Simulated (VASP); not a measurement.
# SrCuSi (P-6m2) in VASP: single point with PBEsol

Aim: the single point of SrCuSi with PBEsol.

All numbers are computed with VASP 6.6.1; they aren't measurements. Logs are shortened: lines on timing, memory, paths and dates and some standing lists are left out, and cuts for length are marked.

**1. The cell of the first run**

It takes space group P-6m2 (No. 187, hexagonal). Conventional cell: a = 4.090 Å, b = 4.090 Å, c = 4.668 Å, α = 90.00°, β = 90.00°, γ = 120.00°. Sr (site symmetry -6m2) has 6 Cu at 3.32 Å and 6 Si at 3.32 Å and 6 Sr at 4.09 Å within 4.4 Å. Si (site symmetry -6m2) has 3 Cu at 2.36 Å within 3.1 Å. Cu (site symmetry -6m2) has 3 Si at 2.36 Å within 3.1 Å.

**2. Single point, PBEsol**

INCAR

```
SYSTEM = SrCuSi
PREC = Accurate ; ENCUT = 600
EDIFF = 1E-6 ; ISMEAR = -1
SIGMA = 0.05 ; LREAL = .False.
LASPH = .True. ; NELM = 120
ALGO = Normal ; ISIF = 2
LWAVE = .False. ; LCHARG = .True.
GGA = PS ; LELF = .True.
LVHAR = .True. ; NBANDS = 20
GGA_COMPAT = .False.
```

KPOINTS

```
Automatic mesh
0
Gamma
  6 6 5
  0 0 0
```

POSCAR

```
SrCuSi
1.0
    4.0896135700      0.0000000000      0.0000000000
   -2.0448067900      3.5417092400      0.0000000000
    0.0000000000      0.0000000000      4.6678624300
Sr Si Cu
1 1 1
Direct
    0.0000000000      0.0000000000      0.0000000000
    0.6666666667      0.3333333333      0.5000000000
    0.3333333333      0.6666666667      0.5000000000
```

Potentials or basis: VASP PAW PBE potentials, release 64 (Sr_sv, Si, Cu).

Started as:

```bash
> cat potpaw_PBE.64/Sr_sv/POTCAR potpaw_PBE.64/Si/POTCAR potpaw_PBE.64/Cu/POTCAR > POTCAR
> mpirun -np 1 vasp_std > vasp.out
```

OUTCAR:

```text
SYSTEM = SrCuSi
   PREC = Accurate
   ENCUT = 600
   EDIFF = 1E-6
   ISMEAR = -1
   LREAL = .False.
   LASPH = .True.
   NELM = 120
   ISIF = 2
   GGA = PS

 ion  position               nearest neighbor table
   1  0.000  0.000  0.000-   3 3.32   3 3.32   2 3.32   2 3.32   2 3.32   2 3.32   3 3.32   3 3.32
                             2 3.32   3 3.32   2 3.32   3 3.32
   2  0.667  0.333  0.500-   3 2.36   3 2.36   3 2.36   1 3.32   1 3.32   1 3.32   1 3.32   1 3.32
                             1 3.32
   3  0.333  0.667  0.500-   2 2.36   2 2.36   2 2.36   1 3.32   1 3.32   1 3.32   1 3.32   1 3.32
                             1 3.32

  LATTYP: Found a hexagonal cell.
 ALAT       =     4.0896135700
 C/A-ratio  =     1.1413944986

  Lattice vectors:

 A1 = (   4.0896135700,   0.0000000000,   0.0000000000)
 A2 = (  -2.0448067900,   3.5417092400,   0.0000000000)
 A3 = (   0.0000000000,   0.0000000000,   4.6678624300)

Analysis of symmetry for initial positions (statically):
=====================================================================
 Subroutine PRICEL returns:
 Original cell was already a primitive cell.

 Routine SETGRP: Setting up the symmetry group for a
 hexagonal supercell.

 Subroutine GETGRP returns: Found 12 space group operations
 (whereof 12 operations were pure point group operations)
 out of a pool of 24 trial point group operations.

The static configuration has the point symmetry D_3h.

Analysis of symmetry for dynamics (positions and initial velocities):
=====================================================================
 Subroutine PRICEL returns:
 Original cell was already a primitive cell.

 Routine SETGRP: Setting up the symmetry group for a
 hexagonal supercell.

 Subroutine GETGRP returns: Found 12 space group operations
 (whereof 12 operations were pure point group operations)
 out of a pool of 24 trial point group operations.

The dynamic configuration has the point symmetry D_3h.

 Subroutine INISYM returns: Found 12 space group operations
 (whereof 12 operations are pure point group operations),
 and found     1 'primitive' translations

----------------------------------------------------------------------------------------

                                     Primitive cell

  volume of cell :      67.6104

  direct lattice vectors                    reciprocal lattice vectors
     4.089613570  0.000000000  0.000000000     0.244521880  0.141174774  0.000000000
    -2.044806790  3.541709240  0.000000000     0.000000000  0.282349547  0.000000000
     0.000000000  0.000000000  4.667862430     0.000000000  0.000000000  0.214230821

  length of vectors
     4.089613570  4.089613570  4.667862430     0.282349547  0.282349547  0.214230821

  position of ions in fractional coordinates (direct lattice)
     0.000000000  0.000000000  0.000000000
     0.666666667  0.333333333  0.500000000
     0.333333333  0.666666667  0.500000000

  ion indices of the primitive-cell ions
   primitive index   ion index
                 1           1
                 2           2
                 3           3

----------------------------------------------------------------------------------------

 KPOINTS: Automatic mesh

Automatic generation of k-mesh.
 Grid dimensions read from file:
 generate k-points for:    6    6    5

 Generating k-lattice:

  Cartesian coordinates                     Fractional coordinates (reciprocal lattice)
     0.040753647  0.023529129  0.000000000     0.166666667  0.000000000  0.000000000
     0.000000000  0.047058258  0.000000000     0.000000000  0.166666667  0.000000000
     0.000000000  0.000000000  0.042846164     0.000000000  0.000000000  0.200000000

  Length of vectors
     0.047058258  0.047058258  0.042846164

  Shift w.r.t. Gamma in fractional coordinates (k-lattice)
     0.000000000  0.000000000  0.000000000

 Subroutine IBZKPT returns following result:
 ===========================================

 Found     21 irreducible k-points:

 Following reciprocal coordinates:
            Coordinates               Weight
  0.000000  0.000000  0.000000      1.000000
  0.166667  0.000000  0.000000      6.000000
  0.333333 -0.000000  0.000000      6.000000
  0.500000 -0.000000  0.000000      3.000000
  0.166667  0.166667  0.000000      6.000000
  0.333333  0.166667  0.000000     12.000000
[... 13 lines left out ...]
  0.333333  0.166667  0.400000     24.000000
  0.333333  0.333333  0.400000      4.000000
   k-points           NKPTS =     21   k-points in BZ     NKDIM =     21   number of bands    NBANDS=     20
   number of dos      NEDOS =    301   number of ions     NIONS =      3
   total plane-waves  NPLWV =  51840
   dimension x,y,z NGX =    36 NGY =   36 NGZ =   40
   dimension x,y,z NGXF=    72 NGYF=   72 NGZF=   80
   ions per type =               1   1   1
   NGX,Y,Z   is equivalent  to a cutoff of  14.63, 14.63, 14.25 a.u.
   NGXF,Y,Z  is equivalent  to a cutoff of  29.27, 29.27, 28.49 a.u.
 SYSTEM =  SrCuSi
   PREC   = accura    normal or accurate (medium, high low for compatibility)
   ISTART =      0    job   : 0-new  1-cont  2-samecut
   ICHARG =      2    charge: 1-file 2-atom 10-const
   ISPIN  =      1    spin polarized calculation?
   LNONCOLLINEAR =      F non collinear calculations
   LSORBIT =      F    spin-orbit coupling
   LASPH  =      T    aspherical Exc in radial PAW
   ENCUT  =  600.0 eV  44.10 Ry    6.64 a.u.   8.17  8.17  9.32*2*pi/ulx,y,z
   NELM   =    120;   NELMIN=  2; NELMDL= -5     # of ELM steps
   EDIFF  = 0.1E-05   stopping-criterion for ELM
   LREAL  =      F    real-space projection
   EDIFFG = 0.1E-04   stopping-criterion for IOM
   NSW    =      0    number of steps for IOM
   IBRION =     -1    ionic relax: 0-MD 1-quasi-New 2-CG
   NFREE  =      0    steps in history (QN), initial steepest desc. (CG)
   ISIF   =      2    stress and relaxation
   ISYM   =      2    0-nonsym 1-usesym 2-fastsym
   POTIM  = 0.5000    time-step for ionic-motion
   TEBEG  =    0.0;   TEEND  =   0.0 temperature during run
   PSTRESS=    0.0 pullay stress
   NELECT =      25.0000    total number of electrons
   NUPDOWN=      -1.0000    fix difference up-down
   EMIN   =  10.00;   EMAX   =-10.00  energy-range for DOS
   EFERMI =   0.00;   METHOD = LEGACY
   ISMEAR =    -1;   SIGMA  =   0.05  broadening in eV -4-tet -1-fermi 0-gaus
   EFERMI_NEDOS =   21; number of points for ismear=-14 and -15
   IALGO  =     38    algorithm
   IMIX   =      4    mixing-type and parameters
     AMIX     =   0.40;   BMIX     =  1.00
     AMIX_MAG =   1.60;   BMIX_MAG =  1.00
  volume/ion in A,a.u.               =      22.54       152.09
  Fermi-wavevector in a.u.,A,eV,Ry     =   1.175034  2.220492 18.785630  1.380705
  Thomas-Fermi vector in A             =   2.311421
   LORBIT       =      0    0 simple, 1 ext, 2 COOP (PROOUT), +10 PAW based schemes
   GGA     = PS    functional components
   LHFCALC =     F    Hartree Fock is set to
   AEXX    =    0.0000 exact exchange contribution
   IVDW    =     0    specifies the selected vdW correction
   LEPSILON=     F    determine dielectric tensor
   LRPA    =     F    only Hartree local field effects (RPA)
 non-spin polarized calculation
  energy-cutoff  :      600.00
  volume of cell :       67.61
 maximum number of plane-waves:      2281
 NGX is ok and might be reduce to    36
   NGX = 17   NGY = 17   NGZ = 19

 number of electron      25.0000012 magnetization

 Free energy of the ion-electron system (eV)
  ---------------------------------------------------
  ext. energy  EPLUGINS =         0.00000000
  ---------------------------------------------------
  free energy    TOTEN  =       -12.89507187 eV

  energy without entropy =      -12.87648359  energy(sigma->0) =      -12.88577773

 E-fermi :   4.0085     XC(G=0):  -9.8398

 val. band max:        3.9508730256   @ k =   0.3333  -0.0000   0.4000
 cond. band min:       4.0414803918   @ k =   0.3333   0.1667   0.0000
 fundamental gap:      0.0906073662
 Fermi energy:         4.0085278709

 k-point     1 :       0.0000    0.0000    0.0000
  band No.  band energies     occupation
      1     -30.7327      2.00000
      2     -12.7590      2.00000
      3     -12.7229      2.00000
      4     -12.7229      2.00000
      5      -4.6238      2.00000
      6       0.4257      2.00000
[... 12 lines left out ...]
     19       9.2372      0.00000
     20      10.0940      0.00000

 k-point     2 :       0.1667    0.0000    0.0000
  band No.  band energies     occupation
      1     -30.7279      2.00000
      2     -12.7981      2.00000
      3     -12.7468      2.00000
      4     -12.7390      2.00000
      5      -4.3109      2.00000
      6       0.3152      2.00000
[... 12 lines left out ...]
     19       9.2271      0.00000
     20      10.3372      0.00000

 k-point     3 :       0.3333   -0.0000    0.0000
  band No.  band energies     occupation
      1     -30.7183      2.00000
      2     -12.9425      2.00000
      3     -12.7709      2.00000
      4     -12.7221      2.00000
      5      -3.5131      2.00000
      6       0.0112      2.00000
[... 12 lines left out ...]
     19       9.6862      0.00000
     20      12.0879      0.00000

 k-point     4 :       0.5000   -0.0000    0.0000
  band No.  band energies     occupation
      1     -30.7134      2.00000
      2     -13.0120      2.00000
      3     -12.7868      2.00000
      4     -12.7097      2.00000
      5      -2.9146      2.00000
      6      -0.3217      2.00000
[... 12 lines left out ...]
     19      10.4594      0.00000
     20      10.8948      0.00000

 k-point     5 :       0.1667    0.1667    0.0000
  band No.  band energies     occupation
      1     -30.7207      2.00000
      2     -12.8931      2.00000
      3     -12.7775      2.00000
      4     -12.7283      2.00000
      5      -3.7514      2.00000
      6       0.1380      2.00000
[... 12 lines left out ...]
     19      10.2649      0.00000
     20      10.9952      0.00000

 k-point     6 :       0.3333    0.1667    0.0000
  band No.  band energies     occupation
      1     -30.7135      2.00000
      2     -12.9750      2.00000
      3     -12.8257      2.00000
      4     -12.7097      2.00000
      5      -2.9793      2.00000
      6      -0.0628      2.00000
[... 12 lines left out ...]
     19      10.7071      0.00000
     20      11.4104      0.00000

 k-point     7 :       0.3333    0.3333    0.0000
  band No.  band energies     occupation
      1     -30.7110      2.00000
      2     -12.9269      2.00000
      3     -12.9183      2.00000
      4     -12.7035      2.00000
      5      -2.6910      2.00000
      6       0.2745      2.00000
[... 12 lines left out ...]
     19      11.9068      0.00000
     20      12.4671      0.00000
[... 208 lines left out ...]
 k-point    17 :       0.3333   -0.0000    0.4000
  band No.  band energies     occupation
      1     -30.7166      2.00000
      2     -12.9260      2.00000
      3     -12.7913      2.00000
      4     -12.7657      2.00000
      5      -3.3200      2.00000
      6       0.2581      2.00000
[... 12 lines left out ...]
     19      10.6711      0.00000
     20      11.7862      0.00000

 k-point    18 :       0.5000   -0.0000    0.4000
  band No.  band energies     occupation
      1     -30.7119      2.00000
      2     -12.9924      2.00000
      3     -12.7814      2.00000
      4     -12.7704      2.00000
      5      -2.9810      2.00000
      6       0.1851      2.00000
[... 12 lines left out ...]
     19      10.8412      0.00000
     20      11.2088      0.00000

 k-point    19 :       0.1667    0.1667    0.4000
  band No.  band energies     occupation
      1     -30.7190      2.00000
      2     -12.8792      2.00000
      3     -12.8017      2.00000
      4     -12.7715      2.00000
      5      -3.4592      2.00000
      6       0.2791      2.00000
[... 12 lines left out ...]
     19      10.5873      0.00000
     20      11.4336      0.00000

 k-point    20 :       0.3333    0.1667    0.4000
  band No.  band energies     occupation
      1     -30.7119      2.00000
      2     -12.9576      2.00000
      3     -12.8180      2.00000
      4     -12.7706      2.00000
      5      -2.9778      2.00000
      6       0.1700      2.00000
[... 12 lines left out ...]
     19      10.8765      0.00000
     20      11.0661      0.00000

 k-point    21 :       0.3333    0.3333    0.4000
  band No.  band energies     occupation
      1     -30.7095      2.00000
      2     -12.9129      2.00000
      3     -12.9054      2.00000
      4     -12.7604      2.00000
      5      -2.7555      2.00000
      6       0.0734      2.00000
[... 12 lines left out ...]
     19      10.7681      0.00000
     20      10.8968      0.00000

------------------------ aborting loop because EDIFF is reached ----------------------------------------

  FORCE on cell =-STRESS in cart. coord.  units (eV):
  Direction    XX          YY          ZZ          XY          YZ          ZX
  --------------------------------------------------------------------------------------
  -------------------------------------------------------------------------------------
  Total       -0.5142011     -0.5142011     -0.7352177      0.0000000      0.0000000      0.0000000
  in kB      -12.1851356    -12.1851356    -17.4226147      0.0000000      0.0000000      0.0000000
  external PRESSURE =     -13.9309620 kB  Pullay stress =       0.0000000 kB

 VOLUME and BASIS-vectors are now :
 -----------------------------------------------------------------------------
  energy-cutoff  :      600.00
  volume of cell :       67.61
      direct lattice vectors                 reciprocal lattice vectors
     4.089613570  0.000000000  0.000000000     0.244521880  0.141174774  0.000000000
    -2.044806790  3.541709240  0.000000000     0.000000000  0.282349547  0.000000000
     0.000000000  0.000000000  4.667862430     0.000000000  0.000000000  0.214230821

 POSITION                                       TOTAL-FORCE (eV/Angst)
 -----------------------------------------------------------------------------------
      0.00000      0.00000      0.00000        -0.000000      0.000000      0.000000
      2.04481      1.18057      2.33393         0.000000      0.000000      0.000000
     -0.00000      2.36114      2.33393        -0.000000      0.000000      0.000000
 -----------------------------------------------------------------------------------
    total drift:                                0.000001     -0.000001     -0.000000

  FREE ENERGIE OF THE ION-ELECTRON SYSTEM (eV)
  ---------------------------------------------------
  free  energy   TOTEN  =       -12.8950718659 eV

  energy  without entropy=      -12.8764835921  energy(sigma->0) =      -12.88577773
```

Run time: 46 s. Hardware: 1 thread of Intel Xeon Platinum 8259CL at 2.50GHz (Skylake/Cascade Lake), shared host; peak memory 0.23 GiB.

What came out:

```yaml
Free_energy: -12.8951 eV
Pressure: -1.4 GPa
Band_gap_on_the_k_mesh: zero (an odd number of electrons rules out a gap without spin polarisation)
```

Stress tensor (GPa, compression positive):
```
-1.22  0.00  0.00
 0.00 -1.22  0.00
 0.00  0.00 -1.74
```

Levels at points of the mesh, in eV from the Fermi level:
| k point | band 10 | band 11 | band 12 | band 13 | band 14 | band 15 |
| --- | --- | --- | --- | --- | --- | --- |
| (0.00, 0.00, 0.00) | -2.84 | -0.49 | 0.95 | 1.28 | 1.28 | 3.37 |
| (0.50, 0.00, 0.00) | -2.92 | -2.85 | -0.13 | 0.05 | 1.26 | 3.57 |

Caveat: the PAW data sets were made with another functional, which shifts forces and pressure a little.

The gap in the log of VASP goes by the Fermi energy; the results here count the filled bands.